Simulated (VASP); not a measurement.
# TiSi12O24 (a cell with a defect) in VASP: notebook, part 2 of 2

VASP 6.6.1. The steps go on from the part before.

## 4. Single point, PBE

The input, INCAR:

```
ALGO = Normal
EDIFF = 1E-6
ENCUT = 520
GGA = PE
ISIF = 2
ISMEAR = -1
LASPH = True
LCHARG = False
LREAL = Auto
LWAVE = False
NBANDS = 126
NELM = 60
PREC = Accurate
SIGMA = 0.02
```

The input, KPOINTS:

```
k-points
0
Gamma
  2 2 1
```

The input, POSCAR:

```
TiSi12O24
1.0
   -2.4557500000      4.2534840000      5.4038000000
    4.9115000000      0.0000000000      5.4038000000
    4.9115000000      8.5069680000      0.0000000000
Si O Ti
12 24 1
Direct
    0.8594926887      0.3114845866      0.0614754400
    0.6384394326      0.1889601751      0.9022420313
    0.2631008207      0.2084695557      0.1374049919
    0.8278484913      0.3355485626      0.5825045642
    0.6302318663      0.1765045044      0.4087873424
    0.2353812250      0.2508958393      0.6387263624
    0.3806887731      0.7750660660      0.3164091360
    0.1037425837      0.7080339440      0.1763207033
    0.7853629191      0.7422432100      0.3878724346
    0.3438836218      0.8205316046      0.8350146041
    0.1584430247      0.6827779680      0.6576441959
    0.7563540314      0.7565043275      0.8831940157
    0.0849937445      0.1929932276      0.0765230888
    0.1752608030      0.7935642831      0.9912635123
    0.1674908128      0.3586417236      0.2440365954
    0.4198932255      0.2959983693      0.9861186598
    0.3219748059      0.6720138687      0.2197991476
    0.3854562755      0.0060585844      0.2287764453
    0.0461225372      0.2094061648      0.6102583818
    0.2196940018      0.7704699569      0.4782806375
    0.1638581816      0.4457478364      0.7042158671
    0.4063358328      0.2928199465      0.4809891182
    0.3156038179      0.7158386855      0.7245504168
    0.3256490615      0.0597012475      0.7595917755
    0.6157438698      0.6770186307      0.3313883750
    0.6918619868      0.2851401228      0.2265109154
    0.6359402883      0.9418834653      0.4577839200
    0.9491780498      0.8810147775      0.2693008075
    0.7911469510      0.2542492517      0.4559537667
    0.8054557892      0.5748793453      0.5517947979
    0.5702509195      0.7153388507      0.8544731611
    0.6492472129      0.2718088957      0.7264842618
    0.6821826106      0.9463523093      0.9546500211
    0.9308460814      0.7965796190      0.7297290981
    0.8085113497      0.2512858301      0.9386807274
    0.8418863192      0.5583873770      0.0111421615
    0.8926027524      0.4684111637      0.2459264540
```

Potentials or basis: VASP PAW PBE potentials, release 64 (Si, O, Ti_sv).

Run with:

```bash
$ cat potpaw_PBE.64/Si/POTCAR potpaw_PBE.64/O/POTCAR potpaw_PBE.64/Ti_sv/POTCAR > POTCAR
$ mpirun -np 1 vasp_std > vasp.out
```

OUTCAR:

```text
EDIFF = 1E-6
   ENCUT = 520
   GGA = PE
   ISIF = 2
   ISMEAR = -1
   LASPH = True
   LREAL = Auto
   NELM = 60
   PREC = Accurate

 ion  position               nearest neighbor table
   1  0.859  0.311  0.061-  35 1.60  13 1.63  26 1.66  36 1.68  37 2.55   2 3.07   3 3.08  12 3.11

   2  0.638  0.189  0.902-  16 1.61  32 1.61  33 1.62  35 1.63   3 2.93   4 2.95  12 3.05   1 3.07

   3  0.263  0.208  0.137-  15 1.60  18 1.61  16 1.62  13 1.65  37 2.86   2 2.93   7 3.06   1 3.08
[... 27 lines left out ...]
  25  0.616  0.677  0.331-   7 1.67   9 1.76  37 2.20
  26  0.692  0.285  0.227-   5 1.66   1 1.66  37 2.37
[... 748 lines left out ...]
  Total       14.6423652      8.7921396      7.8664630      2.1857569     -4.2363428      0.9575701
  in kB       51.9521596     31.1951406     27.9107738      7.7552218    -15.0308476      3.3975271
  external PRESSURE =      37.0193580 kB  Pullay stress =       0.0000000 kB

 VOLUME and BASIS-vectors are now :
 -----------------------------------------------------------------------------
  energy-cutoff  :      520.00
  volume of cell :      451.56
      direct lattice vectors                 reciprocal lattice vectors
    -2.455750000  4.253484000  5.403800000    -0.101801894  0.058775347  0.092527481
     4.911500000  0.000000000  5.403800000     0.101801894 -0.058775347  0.092527481
     4.911500000  8.506968000  0.000000000     0.050900947  0.088163021 -0.046263740

 POSITION                                       TOTAL-FORCE (eV/Angst)
 -----------------------------------------------------------------------------------
     -0.27891      4.17881      6.32773        -0.080489      0.090909     -0.000982
      3.79159     10.39094      4.47110        -0.049533      0.072763      0.059500
      1.05265      2.28800      2.54827        -0.068796     -0.127394     -0.058999
      2.47603      8.47659      6.28676        -0.072089     -0.003824     -0.001881
      1.32697      6.15822      4.35944        -0.037422      0.036874      0.109104
      3.79134      6.43482      2.62774        -0.057867      0.019701      0.046538
[... 29 lines left out ...]
      0.72978      3.67574      7.56680        -0.010768      0.054796      0.017307
      1.31646      5.88876      7.35465         0.426602     -0.232170      0.234403
 -----------------------------------------------------------------------------------
    total drift:                                0.015806     -0.011228     -0.010963

  FREE ENERGIE OF THE ION-ELECTRON SYSTEM (eV)
  ---------------------------------------------------
  free  energy   TOTEN  =      -286.8534147661 eV

  energy  without entropy=     -286.8534147660  energy(sigma->0) =     -286.85341477
```

Run time: 5.8 min. Hardware: 1 thread of AMD EPYC 9R45 (Zen 5), shared host; peak memory 0.55 GiB.

What came out:

| Quantity | Value |
| --- | --- |
| Free energy | -286.8534 eV |
| Pressure | 3.7 GPa |
| Largest force | 0.539 eV/Å |
| Band gap on the k mesh | 0.96 eV |

Forces on the atoms (eV/Å):
```
Si  -0.080  0.091 -0.001
Si  -0.050  0.073  0.059
Si  -0.069 -0.127 -0.059
Si  -0.072 -0.004 -0.002
Si  -0.037  0.037  0.109
Si  -0.058  0.020  0.047
Si  -0.030 -0.044 -0.073
Si   0.151 -0.151  0.044
Si  -0.010  0.053  0.004
Si  -0.019  0.018  0.007
Si  -0.013  0.020 -0.004
Si  -0.020  0.051 -0.036
O   -0.199 -0.097 -0.013
O    0.125 -0.033  0.079
O    0.104 -0.018 -0.486
O    0.043  0.097  0.138
O   -0.043 -0.022 -0.227
O    0.017 -0.197 -0.209
O   -0.051 -0.043  0.103
O   -0.045  0.064 -0.034
O   -0.011  0.035 -0.011
O    0.006  0.068  0.066
O    0.008  0.050 -0.056
O   -0.075 -0.001  0.031
O   -0.024 -0.123  0.079
O   -0.044  0.052  0.059
O   -0.043  0.014 -0.075
O    0.262  0.014  0.209
O   -0.022 -0.039  0.136
O    0.126  0.060 -0.040
O    0.000  0.040 -0.039
O   -0.105  0.090  0.009
O    0.003  0.023 -0.020
O   -0.040  0.032 -0.035
O   -0.103  0.077 -0.010
O   -0.011  0.055  0.017
Ti   0.427 -0.232  0.234
```

Caveat: the k points lie up to 0.70 Å⁻¹ apart.

## 5. Single point, PBE

The input, INCAR:

```
ALGO = Normal ; EDIFF = 1E-7
ENCUT = 520 ; GGA = PE
ISIF = 2 ; ISMEAR = -1
LASPH = T ; LCHARG = F
LREAL = Auto ; LWAVE = F
NBANDS = 126 ; NELM = 80
PREC = Accurate ; SIGMA = 0.02
```

KPOINTS is that of step 4.

The input, POSCAR:

```
TiSi12O24
1.0
   -2.4557500000      4.2534840000      5.4038000000
    4.9115000000      0.0000000000      5.4038000000
    4.9115000000      8.5069680000      0.0000000000
Si O Ti
12 24 1
Direct
    0.8039309960      0.3373854850      0.0711845127
    0.5998626623      0.1924756922      0.9093479326
    0.2746660330      0.2043220865      0.1857895108
    0.8231413370      0.3173018696      0.5873937099
    0.6278161663      0.1961249492      0.4014573679
    0.2262744884      0.2469450978      0.6535208648
    0.3773405937      0.8414911544      0.2982639434
    0.1961385778      0.6562188373      0.1609902256
    0.7601749551      0.7345955767      0.3910390860
    0.3462665470      0.8183261470      0.8290274258
    0.1563663886      0.6984846422      0.6464795763
    0.7591348611      0.7599705832      0.8825315923
   -0.0076388197      0.1576081005      0.1072861209
    0.1922998485      0.7380289942      0.9862147914
    0.2189600366      0.4204237304      0.2270119022
    0.3689919675      0.2579440775      0.9984474575
    0.3788254087      0.7139942738      0.1845616658
    0.4726466136      0.0453497964      0.2500680844
    0.0380792916      0.2038826611      0.6245940202
    0.1898949144      0.8024804511      0.4644889954
    0.1713421328      0.4595953556      0.6920353973
    0.4063807006      0.2545797346      0.5017795050
    0.3243222095      0.7420092609      0.6984890117
    0.2952897204      0.0621063712      0.7874684493
    0.5825359097      0.6861011605      0.3575259515
    0.6364458429      0.3336631545      0.2327776230
    0.7121745690      0.9474394064      0.4363717914
    0.9732007869      0.7599205352      0.2590797361
    0.8074234470      0.2359147594      0.4537597046
    0.8214792779      0.5542261516      0.5306549919
    0.5761133433      0.7301354076      0.8391068489
    0.6323949420      0.2714738170      0.7267507333
    0.6872834791      0.9506755498      0.9525369930
    0.9322829524      0.8044728490      0.7270146518
    0.7355107140      0.2985270002      0.9452871982
    0.8460482499      0.5615556584      0.0025732207
    1.0075891504      0.0283666585      0.3030638731
```

Run with:

```bash
$ cat potpaw_PBE.64/Si/POTCAR potpaw_PBE.64/O/POTCAR potpaw_PBE.64/Ti_sv/POTCAR > POTCAR
$ mpirun -np 1 vasp_std > vasp.out
```

Wall time 8.1 min (1 thread of Intel Xeon Platinum 8375C at 2.90GHz (Ice Lake), shared host); peak memory 0.58 GiB.

The run converged. Its results:

```yaml
Free_energy: -287.3262 eV
Pressure: 3.7 GPa
Largest_force: 0.083 eV/Å
Band_gap_on_the_k_mesh: 0.94 eV
```

Forces on the atoms (eV/Å):
```
Si   0.028 -0.054  0.032
Si  -0.016 -0.026  0.009
Si   0.040 -0.026 -0.025
Si  -0.011  0.008  0.016
Si   0.018  0.010 -0.015
Si  -0.003 -0.003  0.015
Si   0.000  0.005 -0.047
Si   0.026 -0.007 -0.030
Si  -0.004  0.024  0.022
Si  -0.029  0.006  0.003
Si  -0.008  0.010 -0.004
Si   0.002  0.004 -0.002
O   -0.060  0.031  0.005
O   -0.005  0.000  0.009
O   -0.006 -0.015 -0.012
O    0.032  0.006 -0.020
O   -0.003  0.001  0.016
O   -0.017  0.054  0.061
O   -0.002 -0.007  0.007
O   -0.004 -0.039  0.021
O   -0.005 -0.018  0.007
O    0.016  0.028 -0.009
O    0.006 -0.005 -0.006
O   -0.013 -0.002 -0.008
O    0.008 -0.014 -0.008
O   -0.014 -0.033  0.003
O    0.002 -0.020  0.003
O   -0.002  0.006  0.004
O   -0.025  0.012  0.004
O   -0.004  0.003 -0.005
O    0.025  0.011  0.016
O    0.007  0.015 -0.015
O    0.001 -0.012  0.007
O   -0.002  0.001 -0.003
O    0.026  0.013 -0.015
O   -0.007  0.001 -0.013
Ti   0.002  0.034 -0.020
```

Stress tensor (GPa, compression positive):
```
 4.21 -0.80  0.91
-0.80  3.47  0.77
 0.91  0.77  3.41
```

Levels at points of the mesh, in eV from the valence-band top:
```tsv
k point	band 98	band 99	band 100	band 101	band 102	band 103	band 104	band 105	band 106	band 107
(0.00, 0.00, 0.00)	-4.20	-4.10	-3.91	-1.92	-0.04	0.94	1.04	1.47	1.99	2.94
(0.50, 0.00, 0.00)	-4.24	-4.05	-3.91	-1.79	0.00	0.94	1.05	1.64	2.40	2.83
(0.00, 0.50, 0.00)	-4.19	-4.11	-3.93	-1.74	-0.06	0.94	1.02	1.70	2.47	2.86
(0.50, 0.50, 0.00)	-4.21	-4.06	-3.91	-1.70	-0.15	0.94	1.06	1.71	2.66	3.10
```

Caveat: the k points lie up to 0.70 Å⁻¹ apart.

## 6. The runs side by side

```csv
cell,gap on the mesh (eV),pressure (GPa),largest force (eV/Å)
"as given, atomic positions A",0.94,3.7,0.08
"as given, atomic positions B",1.10,4.2,0.09
"as given, atomic positions C",0.96,3.7,0.54
```

Alike in all rows: task single point; level PBE; potentials or basis VASP PAW PBE potentials, release 64 (Si, O, Ti_sv); no spin polarisation; k mesh 2 × 2 × 1; cutoff (eV) 520; smearing fermi-dirac 0.02 eV.

Caveats: all runs use coarse meshes.

Absolute energies hang on the potentials; compare differences alone.
